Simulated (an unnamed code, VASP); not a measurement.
## ZnGeP2 in two plane-wave programs

One calculation is typed for both programs; each brings its own data sets. How far apart do they land? The cell is taken from a series of runs on this material, whose earlier steps may have relaxed, scaled, displaced or heated it; both programs get it as it stands.

Program: the unnamed code. Level of theory: plane waves, with VASP 6.6.1 beside it; PBE with D3(BJ). Results are calculated unless marked as measured.

## (1) Set-up

The structure is tetragonal, space group I-42d (No. 122). Conventional cell: a = 5.431 Å, b = 5.431 Å, c = 10.711 Å, α = 90.00°, β = 90.00°, γ = 90.00°. Nearest to Zn lie 4 P at 2.35 Å. Ge has 4 P at 2.33 Å nearest. Nearest to P lie 2 Ge at 2.33 Å and 2 Zn at 2.35 Å. Farther neighbours are not listed.

## (2) VASP: relaxation of cell and atoms, PBE with D3(BJ), pair 1

The relaxed volume is the usual yardstick between codes: in a stiff, nearly cubic crystal its relative difference is about their pressure difference at one cell divided by the bulk modulus.

Lines of VASP's logs that name or quote its potential files are left out.

INCAR

```
SYSTEM = ZnGeP2
PREC = Accurate
ENCUT = 500
EDIFF = 1E-07
NELM = 120
ISMEAR = 0
SIGMA = 0.02
LREAL = .FALSE.
ALGO = Normal
GGA = PE
IVDW = 12
NBANDS = 44
LORBIT = 11
LWAVE = .FALSE.
LCHARG = .FALSE.
ISIF = 3
IBRION = 2
NSW = 80
EDIFFG = -0.005
LASPH = .TRUE.
GGA_COMPAT = .FALSE.
NELMIN = 4
EFERMI = MIDGAP
KPAR = 2
```

POSCAR

```
ZnGeP2
1.0
   -2.7153700000      2.7153700000      5.3554090000
    2.7153700000     -2.7153700000      5.3554090000
    2.7153700000      2.7153700000     -5.3554090000
Zn Ge P
2 2 4
Direct
    0.0000000000      0.0000000000      0.0000000000
    0.7500000467      0.2500000467      0.5000000000
    0.5000000000      0.5000000000      0.0000000000
    0.2500000467      0.7500000467      0.5000000000
    0.3749999767      0.3772945074      0.5022945308
    0.6227054926      0.1250000233      0.9977054692
    0.8749999767      0.8727054459      0.4977054692
    0.1272945541      0.6250000233      0.0022945308
```

KPOINTS

```
Automatic mesh
0
Gamma
6 6 6
0 0 0
```

PAW data sets: Zn, Ge_d and P (PBE family, release 64).

Started as:

```console
> mpirun -np 2 vasp_std
```

Numbers of over 12 decimals in the logs are rounded to 6 here.

The log of the run:

```text
[banner, memory and clock lines left out]
running    2 mpi-ranks, on    1 nodes
 distrk:  each k-point on    1 cores,    2 groups
 distr:  one band on    1 cores,    1 groups

 POSCAR found type information on POSCAR ZnGeP
 POSCAR found :  3 types and       8 ions
 LDA part: xc-table for (Slater+PW92), standard interpolation
 POSCAR, INCAR and KPOINTS ok, starting setup
 FFT: planning ... GRIDC
 FFT: planning ... GRID_SOFT
 FFT: planning ... GRID
 WAVECAR not read
 entering main loop
       N       E                     dE             d eps       ncg     rms          rms(c)
DAV:   1     0.685539239193E+03    0.68554E+03   -0.32944E+04  3212   0.297E+03
DAV:   2     0.897623443736E+02   -0.59578E+03   -0.57679E+03  2640   0.822E+02
DAV:   3    -0.277828050894E+02   -0.11755E+03   -0.11521E+03  2904   0.205E+02
DAV:   4    -0.355037576373E+02   -0.77210E+01   -0.76836E+01  3256   0.588E+01
DAV:   5    -0.356925425450E+02   -0.18878E+00   -0.18858E+00  3164   0.983E+00    0.108E+01
DAV:   6    -0.345399128868E+02    0.11526E+01   -0.32456E+00  3572   0.356E+01    0.745E+00
DAV:   7    -0.345137317172E+02    0.26181E-01   -0.24712E+00  3128   0.840E+00    0.330E+00
DAV:   8    -0.345044735992E+02    0.92581E-02   -0.83919E-02  3144   0.196E+00    0.144E+00
DAV:   9    -0.345024271620E+02    0.20464E-02   -0.27042E-02  3508   0.115E+00    0.204E-01
DAV:  10    -0.345025298349E+02   -0.10267E-03   -0.28571E-03  3200   0.614E-01    0.109E-01
DAV:  11    -0.345027974728E+02   -0.26764E-03   -0.58966E-04  3084   0.205E-01    0.616E-02
DAV:  12    -0.345028658981E+02   -0.68425E-04   -0.12796E-04  3012   0.139E-01    0.110E-02
DAV:  13    -0.345028745002E+02   -0.86021E-05   -0.28908E-05  3128   0.437E-02    0.589E-03
DAV:  14    -0.345028758933E+02   -0.13931E-05   -0.34018E-06  3276   0.999E-03    0.209E-03
DAV:  15    -0.345028761288E+02   -0.23551E-06   -0.62517E-07  2512   0.601E-03    0.113E-03
DAV:  16    -0.345028761500E+02   -0.21195E-07   -0.42675E-08  1728   0.188E-03
   1 F= -.37222933E+02 E0= -.37222933E+02  d E =-.372229E+02
[...]
2 F= -.37223157E+02 E0= -.37223157E+02  d E =-.224161E-03
[...]
3 F= -.37223201E+02 E0= -.37223201E+02  d E =-.268201E-03
 curvature:  -0.81 expect dE=-0.129E-04 dE for cont linesearch -0.339E-05
 ZBRENT: interpolating
 opt :   1.7435  next Energy=   -37.223205 (dE=-0.272E-03)
 bond charge predicted
       N       E                     dE             d eps       ncg     rms          rms(c)
DAV:   1    -0.345054134011E+02    0.25186E-03   -0.36831E-04  2996   0.136E-01    0.177E-02
DAV:   2    -0.345054111005E+02    0.23006E-05   -0.43105E-05  3452   0.771E-02    0.866E-03
DAV:   3    -0.345054106115E+02    0.48904E-06   -0.29017E-06  3252   0.180E-02    0.450E-03
DAV:   4    -0.345054105912E+02    0.20265E-07   -0.86685E-07  2976   0.595E-03
   4 F= -.37223205E+02 E0= -.37223205E+02  d E =-.272271E-03
 curvature:  -0.87 expect dE=-0.433E-05 dE for cont linesearch -0.247E-06
 trial: gam=-0.01426 g(F)=  0.201E-06 g(S)=  0.477E-05 ort = 0.952E-05 (trialstep = 0.115E+01)
 search vector abs. value=  0.476E-05
 reached required accuracy - stopping structural energy minimisation
```

OUTCAR, selected parts (step 2):

```text
ion  position               nearest neighbor table
   1  0.000  0.000  0.000-   6 2.35   5 2.35   8 2.35   7 2.35
   2  0.750  0.250  0.500-   8 2.35   6 2.35   5 2.35   7 2.35
   3  0.500  0.500  0.000-   5 2.33   8 2.33   7 2.33   6 2.33
   4  0.250  0.750  0.500-   8 2.33   6 2.33   7 2.33   5 2.33
   5  0.375  0.377  0.502-   3 2.33   4 2.33   1 2.35   2 2.35
   6  0.623  0.125  0.998-   4 2.33   3 2.33   1 2.35   2 2.35
   7  0.875  0.873  0.498-   3 2.33   4 2.33   1 2.35   2 2.35
   8  0.127  0.625  0.002-   4 2.33   3 2.33   2 2.35   1 2.35

  LATTYP: Found a body centered tetragonal cell.
 ALAT       =     5.4307400000
 C/A-ratio  =     1.9722575561

 Subroutine GETGRP returns: Found  8 space group operations
 (whereof  4 operations were pure point group operations)

The static configuration has the point symmetry S_4 .
 The point group associated with its full space group is D_2d.

 Found     30 irreducible k-points:

   k-points           NKPTS =     30   k-points in BZ     NKDIM =     30   number of bands    NBANDS=     44

   dimension x,y,z NGX =    48 NGY =   48 NGZ =   48
   dimension x,y,z NGXF=    96 NGYF=   96 NGZF=   96

   ENCUT  =  500.0 eV  36.75 Ry    6.06 a.u.  12.01 12.01 12.01*2*pi/ulx,y,z

   NELECT =      72.0000    total number of electrons

 k-points in reciprocal lattice and weights: Automatic mesh
   0.00000000  0.00000000  0.00000000       0.005
   0.16666667  0.00000000 -0.00000000       0.037
   0.33333333  0.00000000  0.00000000       0.037
   0.50000000  0.00000000  0.00000000       0.019
   0.16666667  0.16666667 -0.00000000       0.037
   0.33333333  0.16666667 -0.00000000       0.074
   0.50000000  0.16666667 -0.00000000       0.074
  -0.33333333  0.16666667  0.00000000       0.074
  -0.16666667  0.16666667  0.00000000       0.019
[...]
-0.33333333 -0.33333333  0.33333333       0.009
   0.50000000  0.50000000  0.50000000       0.005

 Edisp (eV)   -2.71754

 average (electrostatic) potential at core
       1 -34.7681       2 -34.7681       3 -75.0597       4 -75.0597       5 -83.9298
       6 -83.9298       7 -83.9298       8 -83.9298

 E-fermi :   5.0805

 k-point     1 :       0.0000    0.0000    0.0000
  band No.  band energies     occupation
    ...
     32       1.8445      2.00000
     33       1.8445      2.00000
     34       4.3842      2.00000
     35       4.3842      2.00000
     36       4.4609      2.00000
     37       5.8428      0.00000
     38       5.9122      0.00000
     39       6.0798      0.00000
     40       7.6211      0.00000
     41       7.6211      0.00000
    ...

 k-point     2 :       0.1667    0.0000   -0.0000
  band No.  band energies     occupation
    ...
     32       1.8120      2.00000
     33       1.9522      2.00000
     34       3.2564      2.00000
     35       3.9579      2.00000
     36       4.2576      2.00000
     37       6.3538      0.00000
     38       6.5286      0.00000
     39       6.6059      0.00000
     40       7.4661      0.00000
     41       7.5866      0.00000
    ...

 k-point     3 :       0.3333    0.0000    0.0000
  band No.  band energies     occupation
    ...
     32       1.5946      2.00000
     33       2.0679      2.00000
     34       2.5720      2.00000
     35       3.1681      2.00000
     36       3.8338      2.00000
     37       6.5000      0.00000
     38       6.9036      0.00000
     39       7.3200      0.00000
     40       7.6785      0.00000
     41       8.0203      0.00000
    ...

 Edisp (eV)   -2.71779

  Total       0.01427     0.01427    -0.01957     0.00000     0.00000     0.00000
  in kB       0.14469     0.14469    -0.19841     0.00000     0.00000     0.00000
  external pressure =        0.03 kB  Pullay stress =        0.00 kB

  energy-cutoff  :      500.00
  volume of cell :      158.07
      direct lattice vectors                 reciprocal lattice vectors
    -2.716081986  2.716081986  5.356669707     0.000000000  0.184088699  0.093341577
     2.716081986 -2.716081986  5.356669707     0.184088699  0.000000000  0.093341577
     2.716081986  2.716081986 -5.356669707     0.184088699  0.184088699  0.000000000

 POSITION                                       TOTAL-FORCE (eV/Angst)
 -----------------------------------------------------------------------------------
      0.00000      0.00000      0.00000         0.000000     -0.000000     -0.000000
      0.00000      2.71608      2.67834        -0.000000     -0.000000     -0.000000
      0.00000      0.00000      5.35667         0.000000     -0.000000     -0.000000
      2.71608      0.00000      2.67834        -0.000000     -0.000000     -0.000000
      1.37387      1.35804      1.33917         0.001020      0.000000     -0.000000
      1.35804      4.05830     -1.33917         0.000000     -0.001020      0.000000
      1.34221      1.35804      6.69584        -0.001020     -0.000000      0.000000
      1.35804     -1.34221      4.01750         0.000000      0.001020     -0.000000
 -----------------------------------------------------------------------------------
    total drift:                               -0.000007     -0.000007     -0.000391

  FREE ENERGIE OF THE ION-ELECTRON SYSTEM (eV)
  ---------------------------------------------------
  free  energy   TOTEN  =       -37.2232050545 eV

  energy  without entropy=      -37.2232050545  energy(sigma->0) =      -37.22320505

 reached required accuracy - stopping structural energy minimisation

 total charge
# of ion       s       p       d       tot
------------------------------------------
    1        0.583   0.571   9.747  10.902
    2        0.583   0.571   9.747  10.902
    3        1.100   1.236  10.087  12.423
    4        1.100   1.236  10.087  12.423
    5        1.032   1.497   0.000   2.530
    6        1.032   1.497   0.000   2.530
    7        1.032   1.497   0.000   2.530
    8        1.032   1.497   0.000   2.530
--------------------------------------------------
tot          7.496   9.604  39.668  56.768

[... 3 further parts left out ...]
```

CONTCAR:

```
ZnGeP2
   1.00000000000000
    -2.7160819857197449    2.7160819857197449    5.3566697071557892
     2.7160819857197449   -2.7160819857197449    5.3566697071557892
     2.7160819857197449    2.7160819857197449   -5.3566697071557892
  Zn              Ge              P
     2     2     4
Direct
     0.0000000000000000    0.0000000000000000    0.0000000000000000
     0.7500000467000021    0.2500000467000021    0.5000000000000000
     0.5000000000000000    0.5000000000000000    0.0000000000000000
     0.2500000467000021    0.7500000467000021    0.5000000000000000
     0.3749999767000034    0.3779135080425809    0.5029135314425793
     0.6220864919574191    0.1250000232999966    0.9970864685574207
     0.8749999767000034    0.8720864452574241    0.4970864685574207
     0.1279135547425759    0.6250000232999966    0.0029135314425793
```

## (3) the unnamed code: relaxation of cell and atoms, PBE with D3(BJ), pair 1

The unnamed code runs on its PAW soft_1 files.

The same cell, functional, mesh and smearing now go to the unnamed code, which takes its cutoff from its data sets.

input.yaml

```yaml
crystal:
  lattice:
    - [-2.715369953, 2.715369953, 5.3554090548]
    - [2.715369953, -2.715369953, 5.3554090548]
    - [2.715369953, 2.715369953, -5.3554090548]
  atoms:
    - { symbol: Zn, position: [0.0, 0.0, 0.0] }
    - { symbol: Zn, position: [0.75, 0.25, 0.5] }
    - { symbol: Ge, position: [0.5, 0.5, 0.0] }
    - { symbol: Ge, position: [0.25, 0.75, 0.5] }
    - { symbol: P, position: [0.375, 0.3772944441, 0.5022944441] }
    - { symbol: P, position: [0.6227055559, 0.125, 0.9977055559] }
    - { symbol: P, position: [0.875, 0.8727055559, 0.4977055559] }
    - { symbol: P, position: [0.1272944441, 0.625, 0.0022944441] }
kpoints:
  mp_grid: { grid: [6, 6, 6] }
hamiltonian:
  xc: pbe
  dispersion: d3bj
  pseudopotentials: { kind: paw, paw: { folder: soft_1 } }
scf:
  occupations: { method: gaussian, width: 0.02 }
output:
  forces: true
  stress: true
  eigenvalues: true
relax:
  adjacent_minimum: "off"
  f_tol: 0.005
  max_steps: 80
  cell: { stress_tol: 0.05 }
```

Started as:

```console
> dft run input.yaml --threads 16 --pin off --max-ram 61440MiB --backend cuda --events-out ev --progress --plain --runs-dir out --max-vram 78GiB
```

The log of the run:

```text
Engine: dft, aarch64-unknown-linux-gnu
Pseudopotentials: kind: paw
Pseudopotential: Zn, paw, valence charge 12, recommended cutoff 420 eV (normal), soft_1/Zn.paw
Pseudopotential: Ge, paw, valence charge 14, recommended cutoff 420 eV (normal), soft_1/Ge.paw
Pseudopotential: P, paw, valence charge 5, recommended cutoff 420 eV (normal), soft_1/P.paw
Functional definition: PBE
  parameter kappa = 0.804
  parameter beta = 0.066725
  exchange = pbe_x(kappa = kappa, mu = beta*pi^2/3)
  correlation = pbe_c(beta = beta)
device memory: the entry about to start is reckoned to put 3.1 GiB on a device that reports 182.5 GiB free (of which the cap on the GPU budget leaves the run 78.0 GiB)
GPU FFT provider: cuFFT
GPU libraries: cuBLAS 13.8.1, cuFFT 12.4.0, cuSOLVER 12.3.2
GPU matrix products: emulated (plane waves: as basis.precision tells), large ones in fixed point in workspaces of 1.00 GiB
Crystal: 8 atoms, lattice volume = 157.947 Å³
Basis set: ecut = 420 eV, 3033 PW (Γ), exchange–correlation on 90×90×90 points (8 copies of the dense FFT grid, shifted against one another)
Bands: 44, of which v1, the nominal top of the filled ones, is band 36 counted from 1 (35 counted from 0)
Symmetry: 8 space group operations
Space group: I-42d (ITA 122), of the structure as read, at distance tolerance 5.4e-5 Å
k-points: 30 of 216 (time reversal used)
Non-local potential: Zn, projectors of the file, l = 0: 2, l = 1: 2, l = 2: 3, l = 3: 1
Non-local potential: Ge, projectors of the file, l = 0: 2, l = 1: 2, l = 2: 3, l = 3: 1
Non-local potential: P, projectors of the file, l = 0: 2, l = 1: 2, l = 2: 1
PAW form: soft (Blöchl's): semilocal exchange-correlation on the pseudo side does not see the compensation charge
PAW one-centre angular grid: Zn, 590 points (default); XC on 64 Gauss nodes
PAW one-centre angular grid: Ge, 590 points (default); XC on 64 Gauss nodes
PAW one-centre angular grid: P, 110 points (default); XC on 64 Gauss nodes
Initial density: superposition of atomic densities (chi_scale 0.1, normalization cell, long waves kept (reshape's long-wave potential 0.02 eV rms))
Initial wavefunctions: pseudopotential atomic-orbital guess
GPU buffer pool allocated for 91125 grid points (all kernels)
GPU transforms: local potential and band sums: pruned to the plane-wave sphere, on 45×45×45
Functional: x = pbe(κ = 0.804, μ = 0.219515), c = pbe(β = 0.066725)
SCF iter   1: F=—  HF=-18255.960810 eV  |F-HF|=—  |Δ(HF+E_count)|=         —  Δρ=4.19e-2  dr2=3.05e0  ethr=3.10e-3  ⟨swp⟩=9.2  Hψ=6957  notcnv=0
preconditioner: auto → Resta (q_TF=auto, 2.393 Å⁻¹)  ε∞=4.1  [insulator: Δε(μ)=1.484 eV  Ē_g=14.331 eV  σ=0.020 eV  W_gap=1.00  n_scr=36 (ndim 8)  ℏωp=25.1 eV  f_vac=0.000  D(μ)=0.00/eV (n_scr^D=0)  ε∞_Penn≈4.1]
SCF iter   2: F=—  HF=-18255.369020 eV  |F-HF|=—  |Δ(HF+E_count)|=   5.92e-1  Δρ=2.23e-2  dr2=6.95e-1  ethr=3.10e-3  ⟨swp⟩=3.0  Hψ=2109  notcnv=0  defer=60
[...]
relax step   3: F+E_penalty+E_count = -18255.27391815 eV  Δ(F+E_penalty+E_count) = -2.153e-5 eV  max|allowed force component| = 2.123e-3 eV/Å  Δτ_max = 0.0000 Å  P = +0.020 GPa  Ω = 158.021 Å³  stress off target by 2.13e-2 GPa  SCF on the basis re-selected at this cell (its energy is not comparable with the rows above)  (5 SCF iters)
basis re-selected at this cell: Δ(F+E_penalty+E_count) = -2.153e-5 eV, ΔP = +0.000 GPa vs the last step (what re-selecting the basis moved, of the pressure what is left beyond the Pulay correction that the steps carried, after the strain that the cell walked since its last selection, with what the two solves' SCF thresholds leave and, on support functions, any second-order correction that the steps lacked; it is no m [...]
SCF converged after 5 iterations
Free energy (F): -18255.273918 eV
Harris-Foulkes:  -18255.273918 eV  (|F-HF|=2.91e-11)
Internal energy: -18255.273918 eV  (E = F + TS)
E sigma→0 (E₀):  -18255.273918 eV
Fermi energy:    8.112878 eV
--- Per-component energies (eV) ---
  E_band       = -270.863580
  E_kinetic    = 757.362806
  E_local      = -9220.651929  (includes V_loc(G=0)·N_el)
  E_nonlocal   = 2201.580282
  E_hartree    = 3960.654680
  E_xc         = -592.618368
  E_vxc        = -477.553282  (∫ρ·V_xc dr)
  E_paw        = -10054.161861  (= ΣΔE_a)
  E_vpaw       = -1452.909773  (= ΣTr[D̂ρ^β])
  E_aug_tail   = -0.000484  (compensation charges beyond the density's cutoff)
  E_ewald      = -5304.719775
  E_disp       = -2.719269  (pairwise vdW)
  E_smearing   = -0.000000  (= −TS)
  E_closure    = 0.000000  (closes the sum)
  Σ components = -18255.273918   (vs F -18255.273918, Δ=0.00e0)
--- Forces (eV/Å), atoms counted from 1 ---
  atom   1  Zn     0.00000000     0.00000000    -0.00000000
  atom   2  Zn     0.00000000    -0.00000000    -0.00000000
  atom   3  Ge     0.00000000     0.00000000     0.00000000
  atom   4  Ge     0.00000000    -0.00000000     0.00000000
  atom   5  P      0.00212264     0.00000000     0.00000000
  atom   6  P     -0.00000000    -0.00212264    -0.00000000
  atom   7  P     -0.00212264     0.00000000     0.00000000
  atom   8  P     -0.00000000     0.00212264    -0.00000000
  max |Σ_I F_I| component: 3.30e-17 eV/Å
--- Stress (GPa, compression-positive) ---
        0.021339      -0.000000       0.000000
       -0.000000       0.021339       0.000000
        0.000000       0.000000       0.017684
  P = ⅓ Tr σ = 0.0201 GPa (0.201 kbar)
--- Band table (eV; the first three rows and the last of 30) ---
  k-point 0: bands = [... 32 lower, 4.8719, 7.4223, 7.4223, 7.5000, 8.8717, 8.9278, 9.1045, 10.6455, ... 4 higher]
  k-point 1: bands = [... 32 lower, 5.1901, 5.8463, 6.7792, 7.3144, 9.1517, 9.5772, 10.4492, 10.6688, ... 4 higher]
  k-point 2: bands = [... 32 lower, 5.5077, 5.6756, 6.2641, 7.0062, 9.3982, 9.4983, 10.2872, 11.1919, ... 4 higher]
  k-point 29: bands = [... 32 lower, 5.5493, 5.5493, 6.1107, 6.1107, 8.7260, 8.7260, 8.9558, 8.9558, ... 4 higher]
--- Relaxed structure (2 steps of the walk, 2 accepted, 1 SCFs on fresh bases) ---
  F+E_penalty+E_count = -18255.27391815 eV   max|allowed force component| = 2.123e-3 eV/Å   (the final SCF, on the basis selected at the relaxed cell)
  cell:  # Å, volume = 158.0214 Å³
    - [-2.715788, 2.715788, 5.356293]
    - [2.715788, -2.715788, 5.356293]
    - [2.715788, 2.715788, -5.356293]
  atoms:
    - { symbol: Zn, position: [0, 0, 0] }
    - { symbol: Zn, position: [0.75, 0.250000, 0.500000] }
    - { symbol: Ge, position: [0.500000, 0.500000, 0] }
    - { symbol: Ge, position: [0.250000, 0.75, 0.500000] }
    - { symbol: P, position: [0.375, 0.377341, 0.502341] }
    - { symbol: P, position: [0.622659, 0.125, 0.997659] }
    - { symbol: P, position: [0.875000, 0.872659, 0.497659] }
    - { symbol: P, position: [0.127341, 0.625000, 0.00234058] }
```

Elapsed: 2.5 s, on 1 × NVIDIA GB200 (shared by up to 2 runs) with 16 threads of Arm Neoverse V2, shared host; peak memory 1.1 GiB.

## (4) Comparison

Known differences besides the potentials themselves: the cutoff is 420 eV in the unnamed code and 500 eV in VASP; the unnamed code adds a Pulay correction to the stress that steers its cell, VASP none. Total energies have different zeros and are not compared.

Compared:

```
                                         quantity  unnamed   VASP  difference
                                      volume (Å³)  158.02  158.07     -0.03 %
edge a after relaxation, in the typed setting (Å)   6.591   6.591     -0.01 %
```

(Part 1 of 2 ends here.)

[Lines on the potential files, build, host, timing and source positions are cut from VASP's logs without a mark.]

[Logs are printed without paths, hosts, clocks, repeated set-up lines and the standing remarks that a program may print on its own settings, such as how far it seeks lower states.]

[Hosts, paths, dates, database ids (printed as entryN), source tags and the programs' standing remarks are cut or masked in the printed files.]

[VASP runs that did not converge can be left out without a line of their own.]
